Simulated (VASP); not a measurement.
# Tl2CuAgTe4: formation energy of a point defect, part 3 of 4

Wanted: what a point defect costs in Tl2CuAgTe4 and how the lattice relaxes round it. The cell takes the structure of TlAgTe2 from the COD database, with elements swapped. The cell is invented: it takes the structure of COD entry 1509558, TlAgTe2 (space group 119 there), with some of its atoms replaced by other elements, volume scaled by an estimate. It may not be a known or stable phase.

VASP 6.6.1, plane waves and PAW; the level of theory is named at each step.

So far. Step 2 (The host at zero pressure): The run ended after 19 ionic steps, 0.649 eV below its first step, once forces and stress met EDIFFG = -0.02. Step 3 (The supercell without the defect): The host is treated as a metal, as its relaxation found a gap under 0.3 eV or none, and only the neutral defect is run.

**4. Reference Li**

This step: PBE; plane waves and PAW (Li) (VASP 6.6.1).

System of this step: Li. It takes space group Im-3m (No. 229, cubic). The conventional cell has a = 3.490 Å, b = 3.490 Å, c = 3.490 Å, α = 90.00°, β = 90.00°, γ = 90.00°. Li has 8 Li at 3.02 Å nearest.

The reference for Li is its crystal, relaxed at the cutoff of the large cell.

INCAR

```
SYSTEM = Li
PREC = Normal
ENCUT = 300
EDIFF = 1E-05
NELM = 120
ISMEAR = 1
SIGMA = 0.1
LREAL = Auto
ALGO = Fast
GGA = PE
NBANDS = 6
LORBIT = 11
LWAVE = .FALSE.
LCHARG = .FALSE.
IBRION = 2
NSW = 25
ISIF = 3
EDIFFG = -0.02
POTIM = 0.4
```

POSCAR

```
Li
1.0
   -1.7450000000      1.7450000000      1.7450000000
    1.7450000000     -1.7450000000      1.7450000000
    1.7450000000      1.7450000000     -1.7450000000
Li
1
Direct
    0.0000000000      0.0000000000      0.0000000000
```

KPOINTS

```
Automatic mesh
0
Gamma
11 11 11
0 0 0
```

PAW data sets: Li (PBE family, release 64).

Started as:

```bash
$ export OMP_NUM_THREADS=8
$ mpirun -np 1 vasp_std
```

Output:

```text
[banner, memory and clock lines left out]
running    1 mpi-ranks, on    1 nodes
 distrk:  each k-point on    1 cores,    1 groups
 distr:  one band on    1 cores,    1 groups
 Offloading initialized ...    1 GPUs detected
 POSCAR found type information on POSCAR Li
 POSCAR found :  1 types and       1 ions
|                                                                             |
|               ----> ADVICE to this user running VASP <----                  |
|                                                                             |
|     You have a (more or less) 'small supercell' and for smaller cells       |
|     it is recommended to use the reciprocal-space projection scheme!        |
|     The real-space optimization is not efficient for small cells and it     |
|     is also less accurate ...                                               |
|     Therefore, set LREAL=.FALSE. in the INCAR file.                         |
|                                                                             |

 LDA part: xc-table for (Slater+PW92), standard interpolation
 POSCAR, INCAR and KPOINTS ok, starting setup
 FFT: planning ... GRIDC
 FFT: planning ... GRID_SOFT
 FFT: planning ... GRID
 WAVECAR not read
 entering main loop
       N       E                     dE             d eps       ncg     rms          rms(c)
DAV:   1    -0.181747650670E+01   -0.18175E+01   -0.13643E+02   846   0.313E+01
DAV:   2    -0.190154259030E+01   -0.84066E-01   -0.71066E-01   930   0.320E+00
DAV:   3    -0.190181461841E+01   -0.27203E-03   -0.27203E-03   756   0.143E-01
DAV:   4    -0.190181472248E+01   -0.10407E-06   -0.10408E-06   894   0.252E-03
DAV:   5    -0.190181472256E+01   -0.79912E-10   -0.48028E-10   708   0.469E-05    0.130E-01
RMM:   6    -0.190106225145E+01    0.75247E-03   -0.31367E-05   664   0.189E-02    0.853E-02
RMM:   7    -0.190057264900E+01    0.48960E-03   -0.11802E-04   674   0.385E-02    0.404E-03
RMM:   8    -0.190055800996E+01    0.14639E-04   -0.71288E-06   548   0.140E-02    0.192E-03
RMM:   9    -0.190055369093E+01    0.43190E-05   -0.85227E-07   367   0.433E-03
   1 F= -.19005537E+01 E0= -.19003006E+01  d E =-.190055E+01
 curvature:   0.00 expect dE= 0.000E+00 dE for cont linesearch  0.000E+00
 trial: gam= 0.00000 g(F)=  0.229E-67 g(S)=  0.647E-03 ort = 0.000E+00 (trialstep = 0.100E+01)
 search vector abs. value=  0.647E-03
 bond charge predicted
       N       E                     dE             d eps       ncg     rms          rms(c)
DAV:   1    -0.190113558459E+01   -0.57757E-03   -0.22075E-04   720   0.490E-02    0.262E-03
RMM:   2    -0.190113555953E+01    0.25060E-07   -0.15344E-06   302   0.679E-03
   2 F= -.19011356E+01 E0= -.19008789E+01  d E =-.581869E-03
[...]
3 F= -.19022172E+01 E0= -.19019504E+01  d E =-.166349E-02
[...]
4 F= -.19006550E+01 E0= -.19003708E+01  d E =-.101264E-03
 curvature:  19.68 expect dE= 0.152E-01 dE for cont linesearch  0.152E-01
 ZBRENT: bracketing found
 ZBRENT: interpolating
 opt :   5.2014  next Energy=    -1.902324 (dE=-0.177E-02)
 bond charge predicted
       N       E                     dE             d eps       ncg     rms          rms(c)
DAV:   1    -0.190235309183E+01   -0.16899E-02   -0.49424E-03   684   0.237E-01    0.128E-02
RMM:   2    -0.190234095244E+01    0.12139E-04   -0.39062E-05   572   0.358E-02    0.776E-03
RMM:   3    -0.190233170297E+01    0.92495E-05   -0.52190E-06   468   0.924E-03
   5 F= -.19023317E+01 E0= -.19020611E+01  d E =-.177801E-02
 curvature:  -0.14 expect dE=-0.120E-07 dE for cont linesearch -0.120E-07
 trial: gam=-0.01147 g(F)=  0.000E+00 g(S)=  0.872E-07 ort = 0.751E-05 (trialstep = 0.184E+01)
 search vector abs. value=  0.112E-09
 reached required accuracy - stopping structural energy minimisation
```

It took 26 s on 1 × NVIDIA H100 80GB HBM3, 81559 MiB with 1 MPI rank of AMD EPYC 7R13 (Zen 3), shared host; peak memory 1.5 GiB.

Parts of OUTCAR (step 4):

```text
  LATTYP: Found a body centered cubic cell.
 ALAT       =     3.4900000000

 Subroutine GETGRP returns: Found 48 space group operations
 (whereof 48 operations were pure point group operations)

The static configuration has the point symmetry O_h .

 Found     56 irreducible k-points:

   k-points           NKPTS =     56   k-points in BZ     NKDIM =     56   number of bands    NBANDS=      6

   dimension x,y,z NGX =    14 NGY =   14 NGZ =   14
   dimension x,y,z NGXF=    28 NGYF=   28 NGZF=   28

   ENCUT  =  300.0 eV  22.05 Ry    4.70 a.u.   4.27  4.27  4.27*2*pi/ulx,y,z

   NELECT =       1.0000    total number of electrons

 E-fermi :   0.3960

 k-point     1 :       0.0000    0.0000    0.0000
  band No.  band energies     occupation
      1      -3.1790      2.00000
      2      15.0637      0.00000
      3      15.0637      0.00000
      4      15.0637      0.00000
      5      19.7599      0.00000
      6      19.7600      0.00000

 k-point     2 :       0.0909    0.0000    0.0000
  band No.  band energies     occupation
      1      -3.0217      2.00000
      2      13.9629      0.00000
      3      14.3263      0.00000
      4      14.7832      0.00000
      5      18.0385      0.00000
      6      18.2083      0.00000

  Total       -0.0008676     -0.0008676     -0.0008676     -0.0000000      0.0000000     -0.0000000
  in kB       -0.0684356     -0.0684356     -0.0684356     -0.0000000      0.0000000     -0.0000000
  external PRESSURE =      -0.0684356 kB  Pullay stress =       0.0000000 kB

  energy-cutoff  :      300.00
  volume of cell :       20.31
      direct lattice vectors                 reciprocal lattice vectors
    -1.718807071  1.718807071  1.718807071     0.000000000  0.290899432  0.290899432
     1.718807071 -1.718807071  1.718807071     0.290899432  0.000000000  0.290899432
     1.718807071  1.718807071 -1.718807071     0.290899432  0.290899432  0.000000000

 POSITION                                       TOTAL-FORCE (eV/Angst)
 -----------------------------------------------------------------------------------
      0.00000      0.00000      0.00000         0.000000      0.000000      0.000000
 -----------------------------------------------------------------------------------
    total drift:                               -0.000000     -0.000000     -0.000000

  FREE ENERGIE OF THE ION-ELECTRON SYSTEM (eV)
  ---------------------------------------------------
  free  energy   TOTEN  =        -1.9023317030 eV

  energy  without entropy=       -1.9015197701  energy(sigma->0) =       -1.90206106

 total charge
# of ion       s       p       d       tot
------------------------------------------
    1        0.116   0.100   0.000   0.215

[... 1 part as in an earlier step ...]

[... 7 further parts left out ...]
```

CONTCAR:

```
Li
    1.000000000000000
    -1.7188070712178802    1.7188070712178802    1.7188070712178802
     1.7188070712178802   -1.7188070712178802    1.7188070712178802
     1.7188070712178802    1.7188070712178802   -1.7188070712178802
  Li
     1
Direct
     0.0000000000000000    0.0000000000000000    0.0000000000000000
```

This run has no spin polarisation. Its electron count is odd, so without a moment it is a metal by construction. The run keeps the 48 symmetry operations of its start, so it cannot find a distortion of lower symmetry.

Step by step:

| step | energy less that of the first step (eV) | largest force (eV/Å) | pressure (GPa) | volume (Å³) |
| --- | --- | --- | --- | --- |
| 1 | 0.0000 | 0.0000 | -0.56 | 21.25 |
| 2 | -0.0006 | 0.0000 | -0.45 | 21.07 |
| 3 | -0.0017 | 0.0000 | -0.16 | 20.53 |
| 4 | -0.0001 | 0.0000 | 0.67 | 19.47 |
| 5 | -0.0018 | 0.0000 | -0.01 | 20.31 |

| conventional cell, symmetrised | before | after | change |
| --- | --- | --- | --- |
| a (Å) | 3.490 | 3.438 | -1.5 % |
| b (Å) | 3.490 | 3.438 | -1.5 % |
| c (Å) | 3.490 | 3.438 | -1.5 % |
| volume (Å³/atom) | 21.25 | 20.31 | -4.4 % |

Final coordinates:

```xyz
1
Lattice="-1.7188 1.7188 1.7188 1.7188 -1.7188 1.7188 1.7188 1.7188 -1.7188" Properties=species:S:1:pos:R:3 pbc="T T T"
Li    0.0000    0.0000    0.0000
```

This step gave:

| Quantity | Value |
| --- | --- |
| electronic cycles | 18 |
| electrons | 1 |
| free energy (TOTEN) | -1.902 eV |
| energy at zero smearing | -1.902 eV |
| Fermi energy | 0.396 eV |

The run ended after 5 ionic steps, 0.002 eV below its first step, once forces and stress met EDIFFG = -0.02.

Energy at zero smearing: -1.90206 eV.

**5. The defect cell**

This step: PBE, no spin polarisation; plane waves and PAW (Tl, Te, Ag, Cu, Li) (VASP 6.6.1).

System of this step: LiTl18Cu9Ag9Te36. The cell holds 73 atoms: 18 Tl, 36 Te, 9 Ag, 9 Cu and 1 Li. Its edges and angles: a = 10.979 Å, b = 10.979 Å, c = 17.360 Å, α = 90.0°, β = 90.0°, γ = 90.0°. It derives from Tl2CuAgTe4. It takes the structure of COD entry 1509558, TlAgTe2 (space group 119 there), with some of its atoms replaced by other elements, volume scaled by an estimate. Nearest the centre at fractional (0.167, 0.167, 0.500): Li73 at 0.00 Å, Ag59 at 2.59 Å, Ag58 at 2.59 Å, Ag56 at 2.59 Å, Ag55 at 2.59 Å, Te22 at 2.81 Å, Te47 at 2.81 Å, Te19 at 2.81 Å.

The host is treated as a metal, since its gap is under 0.3 eV or closed. The run keeps 8 symmetry operations, which cuts the number of k-points but bars distortions that break them. The atoms relax at the host's fixed cell.

INCAR

```
SYSTEM = LiTl18Cu9Ag9Te36
PREC = Normal
ENCUT = 300
EDIFF = 1E-05
NELM = 120
ISMEAR = 1
SIGMA = 0.2
LREAL = Auto
ALGO = Fast
GGA = PE
LORBIT = 11
LWAVE = .FALSE.
LCHARG = .TRUE.
IBRION = 2
NSW = 50
ISIF = 2
EDIFFG = -0.03
POTIM = 0.4
MAXMIX = 40
ISYM = 2
```

POSCAR

```
LiTl18Cu9Ag9Te36
1.0
   10.9791211833      0.0000000000      0.0000000000
    0.0000000000     10.9791211833      0.0000000000
    0.0000000000      0.0000000000     17.3597428588
Tl Te Ag Cu Li
18 36 9 9 1
Direct
    0.0000000000      0.1666666700      0.2418778100
    0.0000000000      0.5000000000      0.2418778100
    0.0000000000      0.8333333300      0.2418778100
    0.3333333300      0.1666666700      0.2418778100
    0.3333333300      0.5000000000      0.2418778100
    0.3333333300      0.8333333300      0.2418778100
    0.6666666700      0.1666666700      0.2418778100
    0.6666666700      0.5000000000      0.2418778100
    0.6666666700      0.8333333300      0.2418778100
    0.1666666700      0.0000000000      0.7581221900
    0.1666666700      0.3333333300      0.7581221900
    0.1666666700      0.6666666700      0.7581221900
    0.5000000000      0.0000000000      0.7581221900
    0.5000000000      0.3333333300      0.7581221900
    0.5000000000      0.6666666700      0.7581221900
    0.8333333300      0.0000000000      0.7581221900
    0.8333333300      0.3333333300      0.7581221900
    0.8333333300      0.6666666700      0.7581221900
    0.0000000000      0.1666666700      0.6225750400
    0.0000000000      0.5000000000      0.6225750400
    0.0000000000      0.8333333300      0.6225750400
    0.3333333300      0.1666666700      0.6225750400
    0.3333333300      0.5000000000      0.6225750400
    0.3333333300      0.8333333300      0.6225750400
    0.6666666700      0.1666666700      0.6225750400
    0.6666666700      0.5000000000      0.6225750400
    0.6666666700      0.8333333300      0.6225750400
    0.1666666700      0.0000000000      0.1046210700
    0.1666666700      0.3333333300      0.1046210700
    0.1666666700      0.6666666700      0.1046210700
    0.5000000000      0.0000000000      0.1046210700
    0.5000000000      0.3333333300      0.1046210700
    0.5000000000      0.6666666700      0.1046210700
    0.8333333300      0.0000000000      0.1046210700
    0.8333333300      0.3333333300      0.1046210700
    0.8333333300      0.6666666700      0.1046210700
    0.0000000000      0.1666666700      0.8953789300
    0.0000000000      0.5000000000      0.8953789300
    0.0000000000      0.8333333300      0.8953789300
    0.3333333300      0.1666666700      0.8953789300
    0.3333333300      0.5000000000      0.8953789300
    0.3333333300      0.8333333300      0.8953789300
    0.6666666700      0.1666666700      0.8953789300
    0.6666666700      0.5000000000      0.8953789300
    0.6666666700      0.8333333300      0.8953789300
    0.1666666700      0.0000000000      0.3774249600
    0.1666666700      0.3333333300      0.3774249600
    0.1666666700      0.6666666700      0.3774249600
    0.5000000000      0.0000000000      0.3774249600
    0.5000000000      0.3333333300      0.3774249600
    0.5000000000      0.6666666700      0.3774249600
    0.8333333300      0.0000000000      0.3774249600
    0.8333333300      0.3333333300      0.3774249600
    0.8333333300      0.6666666700      0.3774249600
    0.0000000000      0.0000000000      0.5000000000
    0.0000000000      0.3333333300      0.5000000000
    0.0000000000      0.6666666700      0.5000000000
    0.3333333300      0.0000000000      0.5000000000
    0.3333333300      0.3333333300      0.5000000000
    0.3333333300      0.6666666700      0.5000000000
    0.6666666700      0.0000000000      0.5000000000
    0.6666666700      0.3333333300      0.5000000000
    0.6666666700      0.6666666700      0.5000000000
    0.1666666700      0.1666666700      0.0000000000
    0.1666666700      0.5000000000      0.0000000000
    0.1666666700      0.8333333300      0.0000000000
    0.5000000000      0.1666666700      0.0000000000
    0.5000000000      0.5000000000      0.0000000000
    0.5000000000      0.8333333300      0.0000000000
    0.8333333300      0.1666666700      0.0000000000
    0.8333333300      0.5000000000      0.0000000000
    0.8333333300      0.8333333300      0.0000000000
    0.1666666700      0.1666666700      0.5000000000
```

KPOINTS

```
Automatic mesh
0
Monkhorst-Pack
3 3 2
0 0 0
```

Potentials, in the order of the species: Tl, Te, Ag, Cu and Li (PBE family, release 64).

Output:

```text
[banner, memory and clock lines left out]
running    1 mpi-ranks, on    1 nodes
[...]
Offloading initialized ...    1 GPUs detected
[...]
LDA part: xc-table for (Slater+PW92), standard interpolation
 POSCAR, INCAR and KPOINTS ok, starting setup
[...]
entering main loop
       N       E                     dE             d eps       ncg     rms          rms(c)
DAV:   1     0.303368001641E+04    0.30337E+04   -0.11593E+05  1686   0.929E+02
DAV:   2     0.176604174705E+03   -0.28571E+04   -0.26693E+04  1970   0.248E+02
DAV:   3    -0.208184246535E+03   -0.38479E+03   -0.36449E+03  2260   0.112E+02
DAV:   4    -0.231821319879E+03   -0.23637E+02   -0.22986E+02  2628   0.326E+01
[...]
RMM:  22    -0.217427079527E+03    0.32120E-04   -0.16075E-04  1436   0.356E-02    0.179E-02
RMM:  23    -0.217427087381E+03   -0.78544E-05   -0.14597E-04  1560   0.152E-02    0.213E-02
RMM:  24    -0.217427078532E+03    0.88488E-05   -0.16497E-05  1045   0.125E-02
   1 F= -.21742708E+03 E0= -.21743601E+03  d E =-.217427E+03
[... from here on, the cycles between the ionic steps are left out ...]
   2 F= -.21750802E+03 E0= -.21751775E+03  d E =-.809388E-01
   5 F= -.21767518E+03 E0= -.21768688E+03  d E =-.248100E+00
   9 F= -.21781711E+03 E0= -.21782939E+03  d E =-.329063E-01
  13 F= -.21788479E+03 E0= -.21789650E+03  d E =-.256734E-01
  17 F= -.21795074E+03 E0= -.21796005E+03  d E =-.612654E-01
  21 F= -.21804165E+03 E0= -.21804598E+03  d E =-.218520E-02
  25 F= -.21813494E+03 E0= -.21813509E+03  d E =-.954824E-01
  29 F= -.21832485E+03 E0= -.21831818E+03  d E =-.169454E+00
  33 F= -.21900166E+03 E0= -.21897790E+03  d E =-.563407E+00
  37 F= -.21972815E+03 E0= -.21972982E+03  d E =-.726493E+00
  41 F= -.22046023E+03 E0= -.22048251E+03  d E =-.732081E+00
  45 F= -.22082830E+03 E0= -.22085025E+03  d E =-.662935E-01
  49 F= -.22089233E+03 E0= -.22091379E+03  d E =-.189673E-01
  50 F= -.22089876E+03 E0= -.22092032E+03  d E =-.253955E-01
[...]
opt :   9.0913  next Energy=  -220.899458 (dE=-0.261E-01)
```

It took 20 min on 1 × NVIDIA H100 80GB HBM3, 81559 MiB with 1 MPI rank; peak memory 2.2 GiB.

Parts of OUTCAR (step 5):

```text
 k-point     1 :       0.0000    0.0000    0.2500
  band No.  band energies     occupation
    ...
    228       4.9131      2.00182
    229       5.1237      2.05520
    230       5.1237      2.05520
    231       5.2780      1.93950
    232       5.2780      1.93950
    233       5.7514     -0.04267
    234       5.7981     -0.02370
    235       5.9643     -0.00090
    236       5.9778     -0.00064
    237       6.1663     -0.00000
    ...

  Total       28.8470270     28.8470270     15.4804855      0.0000000      0.0000000      0.0000000
  in kB       22.0868203     22.0868203     11.8526842      0.0000000      0.0000000      0.0000000
  external PRESSURE =      18.6754416 kB  Pullay stress =       0.0000000 kB

 POSITION                                       TOTAL-FORCE (eV/Angst)
 -----------------------------------------------------------------------------------
      0.01443      1.82985      4.87569         0.022353      0.000000      0.034134
      0.19477      5.65346      4.22111         0.009692      0.012518      0.001696
      0.19477      8.98537      4.22111         0.009692     -0.012518      0.001696
      3.64527      1.82985      4.87569        -0.022353      0.000000      0.034134
      3.46493      5.65346      4.22111        -0.009692      0.012518      0.001696
      3.46493      8.98537      4.22111        -0.009692     -0.012518      0.001696
      7.31941      1.82985      3.77562         0.000000      0.000000      0.058598
      7.31941      5.59129      3.37945         0.000000     -0.036915     -0.022506
      7.31941      9.04754      3.37945         0.000000      0.036915     -0.022506
      1.82985      0.01443     12.48406         0.000000      0.022353     -0.034134
      1.82985      3.64527     12.48406         0.000000     -0.022353     -0.034134
      1.82985      7.31941     13.58412         0.000000      0.000000     -0.058598
      5.65346      0.19477     13.13863         0.012518      0.009692     -0.001696
      5.65346      3.46493     13.13863         0.012518     -0.009692     -0.001696
[...]
-----------------------------------------------------------------------------------
    total drift:                               -0.000281     -0.000281      0.000000

  FREE ENERGIE OF THE ION-ELECTRON SYSTEM (eV)
  ---------------------------------------------------
  free  energy   TOTEN  =      -220.8987617429 eV

  energy  without entropy=     -220.9634469443  energy(sigma->0) =     -220.92032348

[... 5 parts as in an earlier step ...]

[... 11 further parts left out ...]
[key lines of the parts left out:]
E-fermi :   5.4239
```

Relaxation path (22 of 50):

| step | energy less that of the first step (eV) | largest force (eV/Å) |
| --- | --- | --- |
| 1 | 0.0000 | 0.4417 |
| 3 | -0.2303 | 0.2478 |
| 6 | -0.2848 | 0.1454 |
| 8 | -0.3571 | 0.1266 |
| 10 | -0.4058 | 0.1668 |
| 13 | -0.4577 | 0.0580 |
| 15 | -0.4624 | 0.0617 |
| 17 | -0.5237 | 0.1225 |
| 20 | -0.6124 | 0.2938 |
| 22 | -0.6214 | 0.2987 |
| 24 | -0.6632 | 0.3234 |
| 27 | -0.7283 | 0.3801 |
| 29 | -0.8978 | 0.3035 |
| 31 | -1.1154 | 0.4881 |
| 34 | -1.7406 | 0.4806 |
| 36 | -2.1803 | 0.8045 |
| 38 | -2.7156 | 0.3874 |
| 41 | -3.0332 | 0.3255 |
| 43 | -3.3333 | 0.1387 |
| 45 | -3.4012 | 0.1049 |
| 48 | -3.4463 | 0.0943 |
| 50 | -3.4717 | 0.0586 |

The atoms that moved most (Å):

| atom | dx | dy | dz | length |
| --- | --- | --- | --- | --- |
| Tl15 | 0.102 | 0.000 | 0.819 | 0.826 |
| Tl18 | -0.102 | 0.000 | 0.819 | 0.826 |
| Tl8 | 0.000 | 0.102 | -0.819 | 0.826 |
| Tl9 | 0.000 | -0.102 | -0.819 | 0.826 |
| Te47 | 0.000 | 0.577 | 0.440 | 0.726 |
| Te22 | 0.577 | 0.000 | -0.440 | 0.726 |
| Te46 | 0.000 | -0.577 | 0.440 | 0.726 |
| Te19 | -0.577 | 0.000 | -0.440 | 0.726 |

The run used up its steps with a largest force of 0.06 eV/Å at its last finished step, so it is continued.

(Part 3 of 4 ends here.)

[Lines on the potential files, build, host, timing and source positions are cut from VASP's logs without a mark.]

[Logs are printed without paths, hosts, clocks, repeated set-up lines and the standing remarks that a program may print on its own settings, such as how far it seeks lower states.]

[Hosts, paths, dates, database ids (printed as entryN), source tags and the programs' standing remarks are cut or masked in the printed files.]

[In band tables of VASP the shares of atoms and orbitals are scaled to a sum of 1 inside the atoms' spheres.]

[Runs that stopped without an error message from VASP are left out.]
